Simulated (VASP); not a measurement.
# LaBPd3 (Pm-3m) in VASP: single point with PBEsol

Aim: the single point of LaBPd3 with PBEsol.

Program: VASP 6.6.1. These are calculated values, not measurements. Logs are shortened: lines on timing, memory, paths and dates and some standing lists are left out, and cuts for length are marked.

## (1) The cell of the first run

The structure is cubic, space group Pm-3m (No. 221). The conventional cell has a = 4.369 Å, b = 4.369 Å, c = 4.369 Å, α = 90.00°, β = 90.00°, γ = 90.00°. Within 4.1 Å of La (site symmetry m-3m) lie 12 Pd at 3.09 Å and 8 B at 3.78 Å. Within 2.9 Å of B (site symmetry m-3m) lie 6 Pd at 2.18 Å. Pd (site symmetry 4/mmm) has 2 B at 2.18 Å within 2.9 Å.

## (2) Single point, PBEsol

File INCAR:

```
SYSTEM = LaBPd3
  ALGO = Normal
  EDIFF = 1E-6
  ENCUT = 500
  GGA = PS
  GGA_COMPAT = .False.
  ISIF = 2
  ISMEAR = 0
  LASPH = .True.
  LCHARG = .True.
  LELF = .True.
  LMAXMIX = 6
  LREAL = .False.
  LVHAR = .True.
  LWAVE = .False.
  NBANDS = 30
  NELM = 200
  PREC = Accurate
  SIGMA = 0.05
```

File KPOINTS:

```
k-points
0
Gamma
  9 9 9
  0 0 0
```

File POSCAR:

```
LaBPd3
1.0
    4.3694838449      0.0000000000      0.0000000000
    0.0000000000      4.3694838449      0.0000000000
    0.0000000000      0.0000000000      4.3694838449
La B Pd
1 1 3
Direct
    0.0000000000      0.0000000000      0.0000000000
    0.5000000000      0.5000000000      0.5000000000
    0.0000000000      0.5000000000      0.5000000000
    0.5000000000      0.0000000000      0.5000000000
    0.5000000000      0.5000000000      0.0000000000
```

Potentials or basis: VASP PAW PBE potentials, release 64 (La, B, Pd).

Started as:

```console
cat potpaw_PBE.64/La/POTCAR potpaw_PBE.64/B/POTCAR potpaw_PBE.64/Pd/POTCAR > POTCAR
mpirun -np 1 vasp_std > vasp.out
```

OUTCAR:

```text
SYSTEM = LaBPd3
   EDIFF = 1E-6
   ENCUT = 500
   GGA = PS
   ISIF = 2
   ISMEAR = 0
   LASPH = .True.
   LREAL = .False.
   NELM = 200
   PREC = Accurate

 ion  position               nearest neighbor table
   1  0.000  0.000  0.000-   3 3.09   4 3.09   5 3.09   3 3.09   4 3.09   3 3.09   5 3.09   3 3.09
                             4 3.09   5 3.09   4 3.09   5 3.09
   2  0.500  0.500  0.500-   3 2.18   4 2.18   5 2.18   5 2.18   4 2.18   3 2.18
   3  0.000  0.500  0.500-   2 2.18   2 2.18   4 3.09   5 3.09   1 3.09   5 3.09   1 3.09   4 3.09
                             1 3.09   1 3.09   4 3.09   5 3.09   5 3.09   4 3.09
   4  0.500  0.000  0.500-   2 2.18   2 2.18   3 3.09   5 3.09   1 3.09   5 3.09   1 3.09   3 3.09
                             5 3.09   5 3.09   1 3.09   3 3.09   1 3.09   3 3.09
   5  0.500  0.500  0.000-   2 2.18   2 2.18   3 3.09   4 3.09   1 3.09   3 3.09   4 3.09   1 3.09
                             4 3.09   4 3.09   1 3.09   3 3.09   3 3.09   1 3.09

  LATTYP: Found a simple cubic cell.
 ALAT       =     4.3694838449

  Lattice vectors:

 A1 = (   4.3694838449,   0.0000000000,   0.0000000000)
 A2 = (   0.0000000000,   4.3694838449,   0.0000000000)
 A3 = (   0.0000000000,   0.0000000000,   4.3694838449)

Analysis of symmetry for initial positions (statically):
=====================================================================
 Subroutine PRICEL returns:
 Original cell was already a primitive cell.

 Routine SETGRP: Setting up the symmetry group for a
 simple cubic supercell.

 Subroutine GETGRP returns: Found 48 space group operations
 (whereof 48 operations were pure point group operations)
 out of a pool of 48 trial point group operations.

The static configuration has the point symmetry O_h .

Analysis of symmetry for dynamics (positions and initial velocities):
=====================================================================
 Subroutine PRICEL returns:
 Original cell was already a primitive cell.

 Routine SETGRP: Setting up the symmetry group for a
 simple cubic supercell.

 Subroutine GETGRP returns: Found 48 space group operations
 (whereof 48 operations were pure point group operations)
 out of a pool of 48 trial point group operations.

The dynamic configuration has the point symmetry O_h .

 Subroutine INISYM returns: Found 48 space group operations
 (whereof 48 operations are pure point group operations),
 and found     1 'primitive' translations

----------------------------------------------------------------------------------------

                                     Primitive cell

  volume of cell :      83.4239

  direct lattice vectors                    reciprocal lattice vectors
     4.369483845  0.000000000  0.000000000     0.228859983  0.000000000  0.000000000
     0.000000000  4.369483845  0.000000000     0.000000000  0.228859983  0.000000000
     0.000000000  0.000000000  4.369483845     0.000000000  0.000000000  0.228859983

  length of vectors
     4.369483845  4.369483845  4.369483845     0.228859983  0.228859983  0.228859983

  position of ions in fractional coordinates (direct lattice)
     0.000000000  0.000000000  0.000000000
     0.500000000  0.500000000  0.500000000
     0.000000000  0.500000000  0.500000000
     0.500000000  0.000000000  0.500000000
     0.500000000  0.500000000  0.000000000

  ion indices of the primitive-cell ions
   primitive index   ion index
                 1           1
                 2           2
                 3           3
                 4           4
                 5           5

----------------------------------------------------------------------------------------

 KPOINTS: k-points

Automatic generation of k-mesh.
 Grid dimensions read from file:
 generate k-points for:    9    9    9

 Generating k-lattice:

  Cartesian coordinates                     Fractional coordinates (reciprocal lattice)
     0.025428887  0.000000000  0.000000000     0.111111111  0.000000000  0.000000000
     0.000000000  0.025428887  0.000000000     0.000000000  0.111111111  0.000000000
     0.000000000  0.000000000  0.025428887     0.000000000  0.000000000  0.111111111

  Length of vectors
     0.025428887  0.025428887  0.025428887

  Shift w.r.t. Gamma in fractional coordinates (k-lattice)
     0.000000000  0.000000000  0.000000000

 Subroutine IBZKPT returns following result:
 ===========================================

 Found     35 irreducible k-points:

 Following reciprocal coordinates:
            Coordinates               Weight
  0.000000  0.000000  0.000000      1.000000
  0.111111  0.000000  0.000000      6.000000
  0.222222  0.000000  0.000000      6.000000
  0.333333  0.000000  0.000000      6.000000
  0.444444  0.000000  0.000000      6.000000
  0.111111  0.111111  0.000000     12.000000
[... 16 lines left out ...]
  0.333333  0.333333  0.111111     24.000000
  0.444444  0.333333  0.111111     48.000000
 [... further k-points ...]
   k-points           NKPTS =     35   k-points in BZ     NKDIM =     35   number of bands    NBANDS=     30
   number of dos      NEDOS =    301   number of ions     NIONS =      5
   total plane-waves  NPLWV =  32768
   dimension x,y,z NGX =    32 NGY =   32 NGZ =   32
   dimension x,y,z NGXF=    64 NGYF=   64 NGZF=   64
   ions per type =               1   1   3
   NGX,Y,Z   is equivalent  to a cutoff of  12.18, 12.18, 12.18 a.u.
   NGXF,Y,Z  is equivalent  to a cutoff of  24.35, 24.35, 24.35 a.u.
 SYSTEM =  LaBPd3
   PREC   = accura    normal or accurate (medium, high low for compatibility)
   ISTART =      0    job   : 0-new  1-cont  2-samecut
   ICHARG =      2    charge: 1-file 2-atom 10-const
   ISPIN  =      1    spin polarized calculation?
   LNONCOLLINEAR =      F non collinear calculations
   LSORBIT =      F    spin-orbit coupling
   LASPH  =      T    aspherical Exc in radial PAW
   ENCUT  =  500.0 eV  36.75 Ry    6.06 a.u.   7.97  7.97  7.97*2*pi/ulx,y,z
   NELM   =    200;   NELMIN=  2; NELMDL= -5     # of ELM steps
   EDIFF  = 0.1E-05   stopping-criterion for ELM
   LREAL  =      F    real-space projection
   EDIFFG = 0.1E-04   stopping-criterion for IOM
   NSW    =      0    number of steps for IOM
   IBRION =     -1    ionic relax: 0-MD 1-quasi-New 2-CG
   NFREE  =      0    steps in history (QN), initial steepest desc. (CG)
   ISIF   =      2    stress and relaxation
   ISYM   =      2    0-nonsym 1-usesym 2-fastsym
   POTIM  = 0.5000    time-step for ionic-motion
   TEBEG  =    0.0;   TEEND  =   0.0 temperature during run
   PSTRESS=    0.0 pullay stress
   NELECT =      44.0000    total number of electrons
   NUPDOWN=      -1.0000    fix difference up-down
   EMIN   =  10.00;   EMAX   =-10.00  energy-range for DOS
   EFERMI =   0.00;   METHOD = LEGACY
   ISMEAR =     0;   SIGMA  =   0.05  broadening in eV -4-tet -1-fermi 0-gaus
   EFERMI_NEDOS =   21; number of points for ismear=-14 and -15
   IALGO  =     38    algorithm
   IMIX   =      4    mixing-type and parameters
     AMIX     =   0.40;   BMIX     =  1.00
     AMIX_MAG =   1.60;   BMIX_MAG =  1.00
  volume/ion in A,a.u.               =      16.68       112.59
  Fermi-wavevector in a.u.,A,eV,Ry     =   1.322703  2.499546 23.803971  1.749543
  Thomas-Fermi vector in A             =   2.452365
   LORBIT       =      0    0 simple, 1 ext, 2 COOP (PROOUT), +10 PAW based schemes
   GGA     = PS    functional components
   LHFCALC =     F    Hartree Fock is set to
   AEXX    =    0.0000 exact exchange contribution
   IVDW    =     0    specifies the selected vdW correction
   LEPSILON=     F    determine dielectric tensor
   LRPA    =     F    only Hartree local field effects (RPA)
 non-spin polarized calculation
 Gauss-broadening in eV      SIGMA  =   0.05
  energy-cutoff  :      500.00
  volume of cell :       83.42
 maximum number of plane-waves:      2140
 NGX is ok and might be reduce to    32
   NGX = 15   NGY = 15   NGZ = 15

 number of electron      44.0000028 magnetization

 Free energy of the ion-electron system (eV)
  ---------------------------------------------------
  ext. energy  EPLUGINS =         0.00000000
  ---------------------------------------------------
  free energy    TOTEN  =       -33.02370395 eV

  energy without entropy =      -33.01826190  energy(sigma->0) =      -33.02098292

 E-fermi :   9.7079     XC(G=0): -12.0921

 val. band max:        9.6937626687   @ k =   0.4444   0.4444   0.4444
 cond. band min:       9.7102844007   @ k =   0.4444   0.4444   0.0000
 fundamental gap:      0.0165217320
 Fermi energy:         9.7078934587

 k-point     1 :       0.0000    0.0000    0.0000
  band No.  band energies     occupation
      1     -22.8589      2.00000
      2      -6.5780      2.00000
      3      -6.5780      2.00000
      4      -6.5780      2.00000
      5      -0.2102      2.00000
      6       4.5155      2.00000
[... 22 lines left out ...]
     29      11.9946      0.00000
     30      12.1362      0.00000

 k-point     2 :       0.1111    0.0000    0.0000
  band No.  band energies     occupation
      1     -22.8570      2.00000
      2      -6.6188      2.00000
      3      -6.5808      2.00000
      4      -6.5808      2.00000
      5      -0.1237      2.00000
      6       4.6188      2.00000
[... 22 lines left out ...]
     29      12.0081      0.00000
     30      12.1392      0.00000

 k-point     3 :       0.2222    0.0000    0.0000
  band No.  band energies     occupation
      1     -22.8522      2.00000
      2      -6.7191      2.00000
      3      -6.5878      2.00000
      4      -6.5878      2.00000
      5       0.1150      2.00000
      6       4.8502      2.00000
[... 22 lines left out ...]
     29      12.0428      0.00000
     30      12.1473      0.00000

 k-point     4 :       0.3333    0.0000    0.0000
  band No.  band energies     occupation
      1     -22.8467      2.00000
      2      -6.8289      2.00000
      3      -6.5957      2.00000
      4      -6.5957      2.00000
      5       0.4363      2.00000
      6       4.8597      2.00000
[... 22 lines left out ...]
     29      12.0838      0.00000
     30      12.1622      0.00000

 k-point     5 :       0.4444    0.0000    0.0000
  band No.  band energies     occupation
      1     -22.8430      2.00000
      2      -6.8983      2.00000
      3      -6.6008      2.00000
      4      -6.6008      2.00000
      5       0.6936      2.00000
      6       4.3727      2.00000
[... 22 lines left out ...]
     29      12.1103      0.00000
     30      12.1962      0.00000
[... 526 lines left out ...]
     29      12.0634      0.00000
     30      12.0926      0.00000

 k-point    22 :       0.4444    0.2222    0.1111
  band No.  band energies     occupation
      1     -22.8374      2.00000
      2      -6.8597      2.00000
      3      -6.6989      2.00000
      4      -6.6281      2.00000
      5       1.0459      2.00000
      6       4.0464      2.00000
[... 22 lines left out ...]
     29      12.0700      0.00000
     30      12.1131      0.00000

 k-point    23 :       0.3333    0.3333    0.1111
  band No.  band energies     occupation
      1     -22.8364      2.00000
      2      -6.8019      2.00000
      3      -6.7642      2.00000
      4      -6.6299      2.00000
      5       1.0912      2.00000
      6       4.2317      2.00000
[... 22 lines left out ...]
     29      12.0665      0.00000
     30      12.1041      0.00000

 k-point    24 :       0.4444    0.3333    0.1111
  band No.  band energies     occupation
      1     -22.8338      2.00000
      2      -6.8350      2.00000
      3      -6.7705      2.00000
      4      -6.6321      2.00000
      5       1.3410      2.00000
      6       3.8838      2.00000
[... 22 lines left out ...]
     29      12.0737      0.00000
     30      12.1060      0.00000

 [... further k-points ...]

------------------------ aborting loop because EDIFF is reached ----------------------------------------

  FORCE on cell =-STRESS in cart. coord.  units (eV):
  Direction    XX          YY          ZZ          XY          YZ          ZX
  --------------------------------------------------------------------------------------
  -------------------------------------------------------------------------------------
  Total       -1.0902399     -1.0902399     -1.0902399      0.0000000      0.0000000     -0.0000000
  in kB      -20.9383401    -20.9383401    -20.9383401      0.0000000      0.0000000     -0.0000000
  external PRESSURE =     -20.9383401 kB  Pullay stress =       0.0000000 kB

 VOLUME and BASIS-vectors are now :
 -----------------------------------------------------------------------------
  energy-cutoff  :      500.00
  volume of cell :       83.42
      direct lattice vectors                 reciprocal lattice vectors
     4.369483845  0.000000000  0.000000000     0.228859983  0.000000000  0.000000000
     0.000000000  4.369483845  0.000000000     0.000000000  0.228859983  0.000000000
     0.000000000  0.000000000  4.369483845     0.000000000  0.000000000  0.228859983

 POSITION                                       TOTAL-FORCE (eV/Angst)
 -----------------------------------------------------------------------------------
      0.00000      0.00000      0.00000         0.000000      0.000000      0.000000
      2.18474      2.18474      2.18474         0.000000      0.000000      0.000000
      0.00000      2.18474      2.18474         0.000000      0.000000      0.000000
      2.18474      0.00000      2.18474         0.000000      0.000000      0.000000
      2.18474      2.18474      0.00000         0.000000      0.000000      0.000000
 -----------------------------------------------------------------------------------
    total drift:                                0.000000     -0.000000     -0.000000

  FREE ENERGIE OF THE ION-ELECTRON SYSTEM (eV)
  ---------------------------------------------------
  free  energy   TOTEN  =       -33.0237039476 eV

  energy  without entropy=      -33.0182618979  energy(sigma->0) =      -33.02098292
```

It took 65 s on 1 thread of Intel Xeon 8259CL, shared host; peak memory 0.25 GiB.

What came out:

```yaml
Free_energy: -33.0237 eV
Pressure: -2.1 GPa
Band_gap_on_the_k_mesh: zero (bands 22 and 23 overlap by 1.53 eV)
```

Levels at points of the mesh, in eV from the Fermi level:
```tsv
k point	band 18	band 19	band 20	band 21	band 22	band 23	band 24	band 25	band 26	band 27
(0.00, 0.00, 0.00)	-1.71	-1.71	-1.71	-1.34	-1.34	-1.34	1.76	1.76	2.06	2.06
```

Caveat: the PAW data sets were made with another functional, which shifts forces and pressure a little; spin-orbit coupling is left out, which moves the levels of the heavy elements.
